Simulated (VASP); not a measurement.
# VMo (Cmmm) in VASP: further runs, part 2 of 3

VASP 6.6.1.

## (3) Electric field gradients, PBEsol (9.40 Å³/atom)

This run uses another cell than the first one, of 9.40 Å³/atom.

INCAR

```
  ALGO = Normal
  EDIFF = 1E-8
  ENCUT = 520
  GGA = PS
  ISIF = 2
  ISMEAR = -1
  LASPH = True
  LCHARG = False
  LEFG = True
  LREAL = False
  LWAVE = False
  NBANDS = 20
  NELM = 100
  PREC = Accurate
  SIGMA = 0.05
```

KPOINTS

```
k-points
0
Gamma
  14 14 9
```

POSCAR

```
VMo
1.0
    1.3316501375     -1.9265400736      0.0000000000
    1.3316501375      1.9265400736      0.0000000000
    0.0000000000      0.0000000000      3.6633361191
V Mo
1 1
Direct
    0.5000000000      0.5000000000      0.5000000000
    0.0000000000      0.0000000000      0.0000000000
```

Potentials or basis: VASP PAW PBE potentials, release 64 (V_sv, Mo_sv).

Launch:

```console
> cat potpaw_PBE.64/V_sv/POTCAR potpaw_PBE.64/Mo_sv/POTCAR > POTCAR
> mpirun -np 1 vasp_std > vasp.out
```

OUTCAR:

```text
EDIFF = 1E-8
   ENCUT = 520
   GGA = PS
   ISIF = 2
   ISMEAR = -1
   LASPH = True
   LREAL = False
   NELM = 100
   PREC = Accurate

 ion  position               nearest neighbor table
   1  0.500  0.500  0.500-   2 2.26   2 2.26   2 2.26   2 2.26   2 2.66   2 2.66   2 2.66   2 2.66

   2  0.000  0.000  0.000-   1 2.26   1 2.26   1 2.26   1 2.26   1 2.66   1 2.66   1 2.66   1 2.66

  LATTYP: Found a base centered orthorhombic cell.
 ALAT       =     2.6633002750
 B/A-ratio  =     1.4467314044
 C/A-ratio  =     1.3754874557

  Lattice vectors:

 A1 = (   1.3316501375,  -1.9265400736,   0.0000000000)
 A2 = (   1.3316501375,   1.9265400736,   0.0000000000)
 A3 = (   0.0000000000,   0.0000000000,   3.6633361191)

Analysis of symmetry for initial positions (statically):
=====================================================================
 Subroutine PRICEL returns:
 Original cell was already a primitive cell.

 Routine SETGRP: Setting up the symmetry group for a
 base centered orthorhombic supercell.

 Subroutine GETGRP returns: Found  8 space group operations
 (whereof  8 operations were pure point group operations)
 out of a pool of  8 trial point group operations.

The static configuration has the point symmetry D_2h.

Analysis of symmetry for dynamics (positions and initial velocities):
=====================================================================
 Subroutine PRICEL returns:
 Original cell was already a primitive cell.

 Routine SETGRP: Setting up the symmetry group for a
 base centered orthorhombic supercell.

 Subroutine GETGRP returns: Found  8 space group operations
 (whereof  8 operations were pure point group operations)
 out of a pool of  8 trial point group operations.

The dynamic configuration has the point symmetry D_2h.

 Subroutine INISYM returns: Found  8 space group operations
 (whereof  8 operations are pure point group operations),
 and found     1 'primitive' translations

----------------------------------------------------------------------------------------

                                     Primitive cell

  volume of cell :      18.7964

  direct lattice vectors                    reciprocal lattice vectors
     1.331650138 -1.926540074  0.000000000     0.375473997 -0.259532624  0.000000000
     1.331650138  1.926540074  0.000000000     0.375473997  0.259532624  0.000000000
     0.000000000  0.000000000  3.663336119     0.000000000  0.000000000  0.272975225

  length of vectors
     2.341975394  2.341975394  3.663336119     0.456440473  0.456440473  0.272975225

  position of ions in fractional coordinates (direct lattice)
     0.500000000  0.500000000  0.500000000
     0.000000000  0.000000000  0.000000000

  ion indices of the primitive-cell ions
   primitive index   ion index
                 1           1
                 2           2

----------------------------------------------------------------------------------------

 KPOINTS: k-points

Automatic generation of k-mesh.
 Grid dimensions read from file:
 generate k-points for:   14   14    9
[... 70 lines left out ...]
   ISIF   =      2    stress and relaxation
   ISYM   =      2    0-nonsym 1-usesym 2-fastsym
   POTIM  = 0.5000    time-step for ionic-motion
   TEBEG  =    0.0;   TEEND  =   0.0 temperature during run
   PSTRESS=    0.0 pullay stress
   NELECT =      27.0000    total number of electrons
   NUPDOWN=      -1.0000    fix difference up-down
   EMIN   =  10.00;   EMAX   =-10.00  energy-range for DOS
   EFERMI =   0.00;   METHOD = LEGACY
   ISMEAR =    -1;   SIGMA  =   0.05  broadening in eV -4-tet -1-fermi 0-gaus
   EFERMI_NEDOS =   21; number of points for ismear=-14 and -15
   IALGO  =     38    algorithm
   IMIX   =      4    mixing-type and parameters
     AMIX     =   0.40;   BMIX     =  1.00
     AMIX_MAG =   1.60;   BMIX_MAG =  1.00
  volume/ion in A,a.u.               =       9.40        63.42
  Fermi-wavevector in a.u.,A,eV,Ry     =   1.847160  3.490626 46.423062  3.411999
  Thomas-Fermi vector in A             =   2.898052
   LORBIT       =      0    0 simple, 1 ext, 2 COOP (PROOUT), +10 PAW based schemes
   GGA     = PS    functional components
   LHFCALC =     F    Hartree Fock is set to
   AEXX    =    0.0000 exact exchange contribution
   IVDW    =     0    specifies the selected vdW correction
   LEPSILON=     F    determine dielectric tensor
   LRPA    =     F    only Hartree local field effects (RPA)
 non-spin polarized calculation
  energy-cutoff  :      520.00
  volume of cell :       18.80
 maximum number of plane-waves:       518
 NGX is ok and might be reduce to    18
   NGX =  9   NGY =  9   NGZ = 13

 number of electron      27.0000010 magnetization

 Free energy of the ion-electron system (eV)
  ---------------------------------------------------
  ext. energy  EPLUGINS =         0.00000000
  ---------------------------------------------------
  free energy    TOTEN  =       -16.98014901 eV

  energy without entropy =      -16.97286791  energy(sigma->0) =      -16.97650846

 E-fermi :  18.7634     XC(G=0): -15.9317

 val. band max:       18.7591699167   @ k =  -0.1429   0.0714   0.1111
 cond. band min:      18.7720743871   @ k =   0.5000   0.4286   0.4444
 fundamental gap:      0.0129044704
 Fermi energy:        18.7633954246

 k-point     1 :       0.0000    0.0000    0.0000
  band No.  band energies     occupation
      1     -44.9680      2.00000
      2     -42.2821      2.00000
      3     -20.2193      2.00000
      4     -18.1720      2.00000
      5     -17.5669      2.00000
      6     -15.3728      2.00000
[... 541 lines left out ...]
     19      24.8185      0.00000
     20      33.9357      0.00000

 [... further k-points ...]

------------------------ aborting loop because EDIFF is reached ----------------------------------------

  FORCE on cell =-STRESS in cart. coord.  units (eV):
  Direction    XX          YY          ZZ          XY          YZ          ZX
  --------------------------------------------------------------------------------------
  -------------------------------------------------------------------------------------
  Total       26.0943336     25.2894346     25.8343817      0.0000000      0.0000000      0.0000000
  in kB     2224.2410063   2155.6326539   2202.0831077      0.0000000      0.0000000      0.0000000
  external PRESSURE =    2193.9855893 kB  Pullay stress =       0.0000000 kB

 VOLUME and BASIS-vectors are now :
 -----------------------------------------------------------------------------
  energy-cutoff  :      520.00
  volume of cell :       18.80
      direct lattice vectors                 reciprocal lattice vectors
     1.331650138 -1.926540074  0.000000000     0.375473997 -0.259532624  0.000000000
     1.331650138  1.926540074  0.000000000     0.375473997  0.259532624  0.000000000
     0.000000000  0.000000000  3.663336119     0.000000000  0.000000000  0.272975225

 POSITION                                       TOTAL-FORCE (eV/Angst)
 -----------------------------------------------------------------------------------
      1.33165      0.00000      1.83167         0.000000      0.000000      0.000000
      0.00000      0.00000      0.00000        -0.000000     -0.000000      0.000000
 -----------------------------------------------------------------------------------
    total drift:                               -0.000000     -0.000000     -0.000000

  FREE ENERGIE OF THE ION-ELECTRON SYSTEM (eV)
  ---------------------------------------------------
  free  energy   TOTEN  =       -16.9801490063 eV

  energy  without entropy=      -16.9728679079  energy(sigma->0) =      -16.97650846

 Electric field gradients (V/A^2)
---------------------------------------------------------------------
 ion       V_xx      V_yy      V_zz      V_xy      V_xz      V_yz
---------------------------------------------------------------------
   1       0.123   -19.046    18.923    -0.000     0.000    -0.000
   2       9.973   -54.654    44.681     0.000    -0.000    -0.000
---------------------------------------------------------------------

 Electric field gradients after diagonalization (V/A^2)
 (convention: |V_zz| > |V_xx| > |V_yy|)
----------------------------------------------------------------------
 ion       V_xx      V_yy      V_zz     asymmetry (V_yy - V_xx)/ V_zz
----------------------------------------------------------------------
   1      18.923     0.123   -19.046       0.987
   2      44.681     9.973   -54.654       0.635
----------------------------------------------------------------------

           NMR quadrupolar parameters

 Cq : quadrupolar parameter    Cq=e*Q*V_zz/h
 eta: asymmetry parameters     (V_yy - V_xx)/ V_zz
 Q  : nuclear electric quadrupole moment in mb (millibarn)
----------------------------------------------------------------------
 ion       Cq(MHz)       eta       Q (mb)
----------------------------------------------------------------------
   1      -0.046       0.987       1.000
   2      -0.132       0.635       1.000
----------------------------------------------------------------------
```

Run time: 76 s. Hardware: 1 thread of Oxide Virtual Turin-like, shared host; peak memory 0.18 GiB.

What came out:

```
Free energy                             : -16.9801 eV
Pressure                                : 219.4 GPa
Band gap on the k mesh                  : zero (an odd number of electrons rules out a gap without spin polarisation)
Largest electric field gradient by atom : V -19.0; Mo -54.7 V/Å²
```

Electric field gradients, principal values (V/Å²):
```csv
atom,least,middle,greatest (by size)
1 V,0.123,18.923,-19.046
2 Mo,9.973,44.681,-54.654
```

Caveat: the stress differs along the axes, from 216 to 222 GPa; without QUAD_EFG the Cq values of the log hold for a quadrupole moment of 1 mb, not for the nuclei; the PAW data sets were made with another functional, which shifts forces and pressure a little.

(Continued in part 3 of 3.)
